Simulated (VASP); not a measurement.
# LiPb (Pm-3m) in VASP: a series of runs, part 2 of 2

VASP 6.6.1. Earlier steps stand in the parts before.

## Step 3: Single point, PBE

INCAR

```
SYSTEM = LiPb
ALGO = Normal
EDIFF = 1E-6
ENCUT = 520
GGA = PE
ISIF = 2
ISMEAR = 1
LASPH = .TRUE.
LCHARG = .FALSE.
LREAL = .FALSE.
LWAVE = .FALSE.
NBANDS = 16
NELM = 100
PREC = Accurate
SIGMA = 0.1
```

KPOINTS

```
k-points
0
G
  6 6 6
  0 0 0
```

POSCAR

```
LiPb
1.0
    3.5220000000      0.0000000000      0.0000000000
    0.0000000000      3.5220000000      0.0000000000
    0.0000000000      0.0000000000      3.5220000000
Li Pb
1 1
Direct
    0.5000000000      0.5000000000      0.5000000000
    0.0000000000      0.0000000000      0.0000000000
```

Potentials or basis: VASP PAW PBE potentials, release 64 (Li_sv, Pb_d).

Launch:

```
$ cat potpaw_PBE.64/Li_sv/POTCAR potpaw_PBE.64/Pb_d/POTCAR > POTCAR
$ mpirun -np 1 vasp_std > vasp.out
```

OUTCAR:

```text
SYSTEM = LiPb
   EDIFF = 1E-6
   ENCUT = 520
   GGA = PE
   ISIF = 2
   ISMEAR = 1
   LASPH = .TRUE.
   LREAL = .FALSE.
   NELM = 100
   PREC = Accurate

 ion  position               nearest neighbor table
   1  0.500  0.500  0.500-   2 3.05   2 3.05   2 3.05   2 3.05   2 3.05   2 3.05   2 3.05   2 3.05

   2  0.000  0.000  0.000-   1 3.05   1 3.05   1 3.05   1 3.05   1 3.05   1 3.05   1 3.05   1 3.05

  LATTYP: Found a simple cubic cell.
 ALAT       =     3.5220000000

  Lattice vectors:

 A1 = (   3.5220000000,   0.0000000000,   0.0000000000)
 A2 = (   0.0000000000,   3.5220000000,   0.0000000000)
 A3 = (   0.0000000000,   0.0000000000,   3.5220000000)

Analysis of symmetry for initial positions (statically):
=====================================================================
 Subroutine PRICEL returns:
 Original cell was already a primitive cell.

 Routine SETGRP: Setting up the symmetry group for a
 simple cubic supercell.

 Subroutine GETGRP returns: Found 48 space group operations
 (whereof 48 operations were pure point group operations)
 out of a pool of 48 trial point group operations.

The static configuration has the point symmetry O_h .

Analysis of symmetry for dynamics (positions and initial velocities):
=====================================================================
 Subroutine PRICEL returns:
 Original cell was already a primitive cell.

 Routine SETGRP: Setting up the symmetry group for a
 simple cubic supercell.

 Subroutine GETGRP returns: Found 48 space group operations
 (whereof 48 operations were pure point group operations)
 out of a pool of 48 trial point group operations.

The dynamic configuration has the point symmetry O_h .

 Subroutine INISYM returns: Found 48 space group operations
 (whereof 48 operations are pure point group operations),
 and found     1 'primitive' translations

----------------------------------------------------------------------------------------
[... 108 lines left out ...]
     AMIX_MAG =   1.60;   BMIX_MAG =  1.00
  volume/ion in A,a.u.               =      21.84       147.41
  Fermi-wavevector in a.u.,A,eV,Ry     =   1.195185  2.258572 19.435475  1.428467
  Thomas-Fermi vector in A             =   2.331157
   LORBIT       =      0    0 simple, 1 ext, 2 COOP (PROOUT), +10 PAW based schemes
   GGA     = PE    functional components
   LHFCALC =     F    Hartree Fock is set to
   AEXX    =    0.0000 exact exchange contribution
   IVDW    =     0    specifies the selected vdW correction
   LEPSILON=     F    determine dielectric tensor
   LRPA    =     F    only Hartree local field effects (RPA)
 non-spin polarized calculation
 Methfessel and Paxton  Order N= 1 SIGMA  =   0.10
  energy-cutoff  :      520.00
  volume of cell :       43.69
 maximum number of plane-waves:      1208
 NGX is ok and might be reduce to    28
   NGX = 13   NGY = 13   NGZ = 13

 number of electron      17.0000015 magnetization

 Free energy of the ion-electron system (eV)
  ---------------------------------------------------
  ext. energy  EPLUGINS =         0.00000000
  ---------------------------------------------------
  free energy    TOTEN  =        -6.04301810 eV

  energy without entropy =       -6.04122121  energy(sigma->0) =       -6.04241914

 E-fermi :   5.9189     XC(G=0):  -9.5295

 val. band max:        5.8855663455   @ k =   0.1667   0.1667   0.0000
 cond. band min:       5.9497934691   @ k =   0.5000   0.3333   0.3333
 fundamental gap:      0.0642271236
 Fermi energy:         5.9189199958

 k-point     1 :       0.0000    0.0000    0.0000
  band No.  band energies     occupation
      1     -41.0549      2.00000
      2     -11.2171      2.00000
      3     -11.2171      2.00000
      4     -10.9631      2.00000
      5     -10.9631      2.00000
      6     -10.9631      2.00000
[... 357 lines left out ...]
      3     -11.1393      2.00000
      4     -11.1393      2.00000
      5     -10.8301      2.00000
      6     -10.8301      2.00000
[... 8 lines left out ...]
     15      26.4730      0.00000
     16      26.4730      0.00000

------------------------ aborting loop because EDIFF is reached ----------------------------------------

  FORCE on cell =-STRESS in cart. coord.  units (eV):
  Direction    XX          YY          ZZ          XY          YZ          ZX
  --------------------------------------------------------------------------------------
  -------------------------------------------------------------------------------------
  Total        0.2996917      0.2996917      0.2996917      0.0000000      0.0000000      0.0000000
  in kB       10.9904948     10.9904948     10.9904948      0.0000000      0.0000000      0.0000000
  external PRESSURE =      10.9904948 kB  Pullay stress =       0.0000000 kB

 VOLUME and BASIS-vectors are now :
 -----------------------------------------------------------------------------
  energy-cutoff  :      520.00
  volume of cell :       43.69
      direct lattice vectors                 reciprocal lattice vectors
     3.522000000  0.000000000  0.000000000     0.283929585  0.000000000  0.000000000
     0.000000000  3.522000000  0.000000000     0.000000000  0.283929585  0.000000000
     0.000000000  0.000000000  3.522000000     0.000000000  0.000000000  0.283929585

 POSITION                                       TOTAL-FORCE (eV/Angst)
 -----------------------------------------------------------------------------------
      1.76100      1.76100      1.76100         0.000000      0.000000      0.000000
      0.00000      0.00000      0.00000         0.000000      0.000000      0.000000
 -----------------------------------------------------------------------------------
    total drift:                               -0.000000      0.000000      0.000000

  FREE ENERGIE OF THE ION-ELECTRON SYSTEM (eV)
  ---------------------------------------------------
  free  energy   TOTEN  =        -6.0430181011 eV

  energy  without entropy=       -6.0412212107  energy(sigma->0) =       -6.04241914
```

It took 11 s on 1 thread of Intel Xeon Platinum 8375C at 2.90GHz (Ice Lake), shared host; peak memory 0.16 GiB.

Results:

* Free energy: -6.0430 eV
* Band gap on the k mesh: none (metal or under the smearing width)

Caveat: the cutoff is under 1.25 times the usual one of these potentials, so pressure, stress and relaxed cells hold a basis-set (Pulay) error. The run has no spin-orbit coupling, so splittings on Pb are missing.
